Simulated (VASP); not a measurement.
# InAg (Pm-3m) in VASP: notebook, part 2 of 2

VASP 6.6.1. Earlier steps stand in the parts before.

**4. Relaxation of cell and atoms, PBEsol+D4, target pressure -2 GPa, at which the enthalpy is minimised**

This run uses another cell than the first one, of 20.80 Å³/atom, 1.044 times its volume.

Input file INCAR:

```
SYSTEM = InAg
  PREC = Accurate
  ENCUT = 600
  EDIFF = 1E-6
  ISMEAR = -1
  SIGMA = 0.1
  LREAL = .FALSE.
  LASPH = .TRUE.
  NELM = 80
  ALGO = Normal
  ISIF = 3
  LWAVE = .FALSE.
  LCHARG = .FALSE.
  GGA = PS
  IVDW = 13
  IBRION = 2
  NSW = 80
  EDIFFG = -0.001
  PSTRESS = -20.0
```

Input file KPOINTS:

```
regular mesh
0
G
  7 7 7
  0 0 0
```

Input file POSCAR:

```
InAg
1.0
    3.4647890000      0.0000000000      0.0000000000
    0.0000000000      3.4647890000      0.0000000000
    0.0000000000      0.0000000000      3.4647890000
In Ag
1 1
Direct
    0.5000000000      0.5000000000      0.5000000000
    0.0000000000      0.0000000000      0.0000000000
```

Potentials or basis: VASP PAW PBE potentials, release 64 (In_d, Ag).

Started as:

```bash
$ cat potpaw_PBE.64/In_d/POTCAR potpaw_PBE.64/Ag/POTCAR > POTCAR
$ mpirun -np 1 vasp_std > vasp.out
```

OUTCAR:

```text
SYSTEM = InAg
   PREC = Accurate
   ENCUT = 600
   EDIFF = 1E-6
   ISMEAR = -1
   LREAL = .FALSE.
   LASPH = .TRUE.
   NELM = 80
   ISIF = 3
   GGA = PS
   IVDW = 13
   IBRION = 2
   NSW = 80
   EDIFFG = -0.001
   PSTRESS = -20.0

 ion  position               nearest neighbor table
   1  0.500  0.500  0.500-   2 3.00   2 3.00   2 3.00   2 3.00   2 3.00   2 3.00   2 3.00   2 3.00

   2  0.000  0.000  0.000-   1 3.00   1 3.00   1 3.00   1 3.00   1 3.00   1 3.00   1 3.00   1 3.00

  LATTYP: Found a simple cubic cell.
 ALAT       =     3.4647890000

  Lattice vectors:

 A1 = (   3.4647890000,   0.0000000000,   0.0000000000)
 A2 = (   0.0000000000,   3.4647890000,   0.0000000000)
 A3 = (   0.0000000000,   0.0000000000,   3.4647890000)

Analysis of symmetry for initial positions (statically):
=====================================================================
 Subroutine PRICEL returns:
 Original cell was already a primitive cell.

 Routine SETGRP: Setting up the symmetry group for a
 simple cubic supercell.

 Subroutine GETGRP returns: Found 48 space group operations
 (whereof 48 operations were pure point group operations)
 out of a pool of 48 trial point group operations.

The static configuration has the point symmetry O_h .

Analysis of symmetry for dynamics (positions and initial velocities):
=====================================================================
 Subroutine PRICEL returns:
 Original cell was already a primitive cell.

 Routine SETGRP: Setting up the symmetry group for a
 simple cubic supercell.

 Subroutine GETGRP returns: Found 48 space group operations
 (whereof 48 operations were pure point group operations)
 out of a pool of 48 trial point group operations.

The dynamic configuration has the point symmetry O_h .

 Subroutine INISYM returns: Found 48 space group operations
 (whereof 48 operations are pure point group operations),
 and found     1 'primitive' translations

----------------------------------------------------------------------------------------

                                     Primitive cell

  volume of cell :      41.5940

  direct lattice vectors                    reciprocal lattice vectors
     3.464789000  0.000000000  0.000000000     0.288617864  0.000000000  0.000000000
     0.000000000  3.464789000  0.000000000     0.000000000  0.288617864  0.000000000
     0.000000000  0.000000000  3.464789000     0.000000000  0.000000000  0.288617864

  length of vectors
     3.464789000  3.464789000  3.464789000     0.288617864  0.288617864  0.288617864

  position of ions in fractional coordinates (direct lattice)
     0.500000000  0.500000000  0.500000000
     0.000000000  0.000000000  0.000000000

  ion indices of the primitive-cell ions
   primitive index   ion index
                 1           1
                 2           2

----------------------------------------------------------------------------------------

 KPOINTS: regular mesh

Automatic generation of k-mesh.
 Grid dimensions read from file:
 generate k-points for:    7    7    7

 Generating k-lattice:

  Cartesian coordinates                     Fractional coordinates (reciprocal lattice)
     0.041231123  0.000000000  0.000000000     0.142857143  0.000000000  0.000000000
     0.000000000  0.041231123  0.000000000     0.000000000  0.142857143  0.000000000
     0.000000000  0.000000000  0.041231123     0.000000000  0.000000000  0.142857143

  Length of vectors
     0.041231123  0.041231123  0.041231123

  Shift w.r.t. Gamma in fractional coordinates (k-lattice)
     0.000000000  0.000000000  0.000000000

 Subroutine IBZKPT returns following result:
 ===========================================

 Found     20 irreducible k-points:

 Following reciprocal coordinates:
            Coordinates               Weight
  0.000000  0.000000  0.000000      1.000000
  0.142857  0.000000  0.000000      6.000000
  0.285714  0.000000  0.000000      6.000000
  0.428571  0.000000  0.000000      6.000000
  0.142857  0.142857  0.000000     12.000000
  0.285714  0.142857  0.000000     24.000000
[... 12 lines left out ...]
  0.428571  0.428571  0.285714     24.000000
  0.428571  0.428571  0.428571      8.000000
   k-points           NKPTS =     20   k-points in BZ     NKDIM =     20   number of bands    NBANDS=     16
   number of dos      NEDOS =    301   number of ions     NIONS =      2
   total plane-waves  NPLWV =  21952
   dimension x,y,z NGX =    28 NGY =   28 NGZ =   28
   dimension x,y,z NGXF=    56 NGYF=   56 NGZF=   56
   ions per type =               1   1
   NGX,Y,Z   is equivalent  to a cutoff of  13.43, 13.43, 13.43 a.u.
   NGXF,Y,Z  is equivalent  to a cutoff of  26.87, 26.87, 26.87 a.u.
 SYSTEM =  InAg
   PREC   = accura    normal or accurate (medium, high low for compatibility)
   ISTART =      0    job   : 0-new  1-cont  2-samecut
   ICHARG =      2    charge: 1-file 2-atom 10-const
   ISPIN  =      1    spin polarized calculation?
   LNONCOLLINEAR =      F non collinear calculations
   LSORBIT =      F    spin-orbit coupling
   LASPH  =      T    aspherical Exc in radial PAW
   ENCUT  =  600.0 eV  44.10 Ry    6.64 a.u.   6.92  6.92  6.92*2*pi/ulx,y,z
   NELM   =     80;   NELMIN=  2; NELMDL= -5     # of ELM steps
   EDIFF  = 0.1E-05   stopping-criterion for ELM
   LREAL  =      F    real-space projection
   EDIFFG = -.1E-02   stopping-criterion for IOM
   NSW    =     80    number of steps for IOM
   IBRION =      2    ionic relax: 0-MD 1-quasi-New 2-CG
   NFREE  =      1    steps in history (QN), initial steepest desc. (CG)
   ISIF   =      3    stress and relaxation
   ISYM   =      2    0-nonsym 1-usesym 2-fastsym
   POTIM  = 0.5000    time-step for ionic-motion
   TEBEG  =    0.0;   TEEND  =   0.0 temperature during run
   PSTRESS=  -20.0 pullay stress
   NELECT =      24.0000    total number of electrons
   NUPDOWN=      -1.0000    fix difference up-down
   EMIN   =  10.00;   EMAX   =-10.00  energy-range for DOS
   EFERMI =   0.00;   METHOD = LEGACY
   ISMEAR =    -1;   SIGMA  =   0.10  broadening in eV -4-tet -1-fermi 0-gaus
   EFERMI_NEDOS =   21; number of points for ismear=-14 and -15
   IALGO  =     38    algorithm
   IMIX   =      4    mixing-type and parameters
     AMIX     =   0.40;   BMIX     =  1.00
     AMIX_MAG =   1.60;   BMIX_MAG =  1.00
  volume/ion in A,a.u.               =      20.80       140.34
  Fermi-wavevector in a.u.,A,eV,Ry     =   1.362914  2.575534 25.273292  1.857535
  Thomas-Fermi vector in A             =   2.489362
   LORBIT       =      0    0 simple, 1 ext, 2 COOP (PROOUT), +10 PAW based schemes
   GGA     = PS    functional components
   LHFCALC =     F    Hartree Fock is set to
   AEXX    =    0.0000 exact exchange contribution
   IVDW    =    13    specifies the selected vdW correction
   LEPSILON=     F    determine dielectric tensor
   LRPA    =     F    only Hartree local field effects (RPA)
 conjugate gradient relaxation of ions
 non-spin polarized calculation
  energy-cutoff  :      600.00
  volume of cell :       41.59
 maximum number of plane-waves:      1403
 NGX is ok and might be reduce to    28
   NGX = 13   NGY = 13   NGZ = 13

--------------------------------------- Ionic step        1  -------------------------------------------

 number of electron      24.0000007 magnetization

 Free energy of the ion-electron system (eV)
  ---------------------------------------------------
  ext. energy  EPLUGINS =         0.00000000
  ---------------------------------------------------
  free energy    TOTEN  =        -6.23112577 eV

  energy without entropy =       -6.20097180  energy(sigma->0) =       -6.21604878

------------------------ aborting loop because EDIFF is reached ----------------------------------------

  DFT-D4 for vdW energy calculation

  Edisp (eV):   -0.53851
[... 113 lines left out ...]
  energy  without entropy=       -6.7783736517  energy(sigma->0) =       -6.79253480

  enthalpy is  TOTEN    =        -7.3039906027 eV   P V=       -0.4972946511

[... ionic steps 4 to 16 ...]

--------------------------------------- Ionic step       17  -------------------------------------------

 number of electron      23.9999996 magnetization

------------------------ aborting loop because EDIFF is reached ----------------------------------------
[... 79 lines left out ...]
--------------------------------------- Ionic step       19  -------------------------------------------

 number of electron      23.9999996 magnetization

 Free energy of the ion-electron system (eV)
  ---------------------------------------------------
  ext. energy  EPLUGINS =         0.00000000
  ---------------------------------------------------
  free energy    TOTEN  =        -6.24527225 eV

  energy without entropy =       -6.21694884  energy(sigma->0) =       -6.23111054

 E-fermi :   8.8531     XC(G=0): -11.6671

 val. band max:        8.8106250218   @ k =   0.2857   0.2857   0.1429
 cond. band min:       9.0793174887   @ k =   0.2857   0.2857   0.0000
 fundamental gap:      0.2686924669
 Fermi energy:         8.8531305197

 k-point     1 :       0.0000    0.0000    0.0000
  band No.  band energies     occupation
      1      -5.8595      2.00000
      2      -5.8595      2.00000
      3      -5.5737      2.00000
      4      -5.5737      2.00000
      5      -5.5737      2.00000
      6      -0.8661      2.00000
[... 406 lines left out ...]
  energy  without entropy=       -6.7783561874  energy(sigma->0) =       -6.79251789

  enthalpy is  TOTEN    =        -7.3039910343 eV   P V=       -0.4973114326

 reached required accuracy - stopping structural energy minimisation
```

Wall time 2.4 min (1 thread of AMD EPYC 7R13, shared host); peak memory 0.14 GiB.

What came out:

```
Free energy                                            : -6.8067 eV
Relaxed volume                                         : 19.92 Å³/atom
Relaxed cell                                           : a = 3.415 Å, b = 3.415 Å, c = 3.415 Å, α = 90.00°, β = 90.00°, γ = 90.00°
Space group after relaxing (to 0.05 Å)                 : Pm-3m (No. 221)
Energy change on relaxing (the enthalpy is what falls) : -18.5 meV/atom
Ionic steps                                            : 19
Pressure after relaxing                                : -2.0 GPa
Band gap on the k mesh                                 : none (metal or under the smearing width)
Dispersion energy per atom                             : -0.281 eV
```

Step by step:
```tsv
step	energy change (eV)	largest force (eV/Å)	pressure (GPa)	volume (Å³)
1	0.0000	0.0000	-4.62	41.59
2	-0.0399	0.0000	-1.53	39.58
3	-0.0371	0.0000	-1.93	39.84
4	-0.0365	0.0000	-2.06	39.88
5	-0.0365	0.0000	-2.07	39.88
6	-0.0366	0.0000	-2.06	39.88
7	-0.0366	0.0000	-2.06	39.88
8	-0.0366	0.0000	-2.06	39.88
9	-0.0366	0.0000	-2.06	39.88
10	-0.0366	0.0000	-2.06	39.88
11	-0.0366	0.0000	-2.06	39.88
12	-0.0366	0.0000	-2.07	39.87
13	-0.0366	0.0000	-2.05	39.87
14	-0.0367	0.0000	-2.05	39.87
15	-0.0368	0.0000	-2.01	39.86
16	-0.0369	0.0000	-2.02	39.85
17	-0.0370	0.0000	-2.02	39.84
18	-0.0372	0.0000	-1.96	39.83
19	-0.0370	0.0000	-2.00	39.84
```

Final structure:
```yaml
crystal:
  lattice:
    - [3.41536, 0.00000, 0.00000]
    - [0.00000, 3.41536, 0.00000]
    - [0.00000, 0.00000, 3.41536]
  atoms:
    - { symbol: In, position: [0.50000, 0.50000, 0.50000] }
    - { symbol: Ag, position: [0.00000, 0.00000, 0.00000] }
```

Levels at points of the mesh, in eV from the Fermi level:
| k point | band 9 | band 10 | band 11 | band 12 | band 13 | band 14 | band 15 | band 16 |
| --- | --- | --- | --- | --- | --- | --- | --- | --- |
| (0.00, 0.00, 0.00) | -4.59 | -4.59 | -4.59 | 3.31 | 3.31 | 3.31 | 6.67 | 8.67 |

Caveat: the cell is relaxed towards a set pressure, so the enthalpy falls and the energy may rise; the PAW data sets were made with another functional, which shifts forces and pressure a little; pairwise dispersion overbinds metals, which lowers pressure and volume.

**5. Summary**

| task | cell | cutoff (eV) | target pressure | gap on the mesh (eV) | pressure (GPa) |
| --- | --- | --- | --- | --- | --- |
| single point | Pm-3m, 19.92 Å³/atom | 520 | - | none | -2.0 |
| single point | Pm-3m, 19.4 Å³/atom | 520 | - | none | 0.0 |
| relaxation of cell and atoms | relaxed to -2 GPa | 600 | -2 GPa | none | -2.0 |

Alike in all rows: level PBEsol+D4; potentials or basis VASP PAW PBE potentials, release 64 (In_d, Ag); no spin polarisation; k mesh 7 × 7 × 7; smearing fermi-dirac 0.1 eV.

Caveats: the PAW data sets were made with another functional, which shifts forces and pressure a little; pairwise dispersion overbinds metals, which lowers pressure and volume; the cell is relaxed towards a set pressure, so the enthalpy falls and the energy may rise (some runs).

Absolute energies hang on the potentials; compare differences alone.
